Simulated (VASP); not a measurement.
Set up this calculation in VASP 6.6.1, as the native input.

```
Task                   : relaxation of cell and atoms
Functional             : r2SCAN
Potentials or basis    : VASP PAW PBE potentials, release 64 (Li_sv, Mg)
Cutoff                 : 600 eV
k mesh                 : 14 × 14 × 14
Occupations            : gaussian, width 0.05 eV
Spin                   : no spin polarisation
Dipole correction      : no
Further INCAR settings : ALGO = Normal; EDIFF = 1e-07; IBRION = 2; EDIFFG = -0.02; NSW = 80; ISIF = 3
```

LiMg:

```xyz
2
Lattice="3.4153 0.0000 0.0000 0.0000 3.4153 0.0000 0.0000 0.0000 3.4153" Properties=species:S:1:pos:R:3 pbc="T T T"
Li    0.0000    0.0000    0.0000
Mg    1.7077    1.7077    1.7077
```

The input as run:

POSCAR

```
LiMg
1.0
    3.4153260000      0.0000000000      0.0000000000
    0.0000000000      3.4153260000      0.0000000000
    0.0000000000      0.0000000000      3.4153260000
Li Mg
1 1
Direct
    0.0000000000      0.0000000000      0.0000000000
    0.5000000000      0.5000000000      0.5000000000
```

INCAR.step1

```
  PREC = Accurate
  ENCUT = 600
  ISMEAR = 0
  SIGMA = 0.05
  LREAL = F
  LASPH = T
  NELM = 100
  GGA = PE
  ALGO = Normal
  EDIFF = 1E-4
  LWAVE = T
  LCHARG = F
```

INCAR.step2

```
  PREC = Accurate
  ENCUT = 600
  EDIFF = 1E-7
  ISMEAR = 0
  SIGMA = 0.05
  LREAL = F
  LASPH = T
  NELM = 100
  ALGO = Normal
  ISIF = 3
  LWAVE = F
  LCHARG = F
  METAGGA = R2SCAN
  LMIXTAU = T
  IBRION = 2
  NSW = 80
  EDIFFG = -0.02
  ISTART = 1
```

KPOINTS

```
Automatic mesh
0
Gamma
  14 14 14
```

Potentials or basis: VASP PAW PBE potentials, release 64 (Li_sv, Mg).

The run is started by

```sh
$ cat potpaw_PBE.64/Li_sv/POTCAR potpaw_PBE.64/Mg/POTCAR > POTCAR
$ cp INCAR.step1 INCAR
$ mpirun -np 1 vasp_std > vasp.out
$ cp INCAR.step2 INCAR
$ mpirun -np 1 vasp_std > vasp.out
```

It gave:

```
Pressure after relaxing : 0.1 GPa
Band gap on the k mesh  : zero (an odd number of electrons rules out a gap without spin polarisation)
```

Caveat: the cutoff is under 1.25 times the usual one of these potentials, so pressure, stress and relaxed cells hold a basis-set (Pulay) error; the relaxation stopped at its first step, so nothing moved; the PAW data sets were made with another functional, which shifts forces and pressure a little.

Run time: 65 s on 1 thread of Intel(R) Xeon(R) 6975P-C (Granite Rapids), with other jobs on the host, peak memory 0.19 GiB.
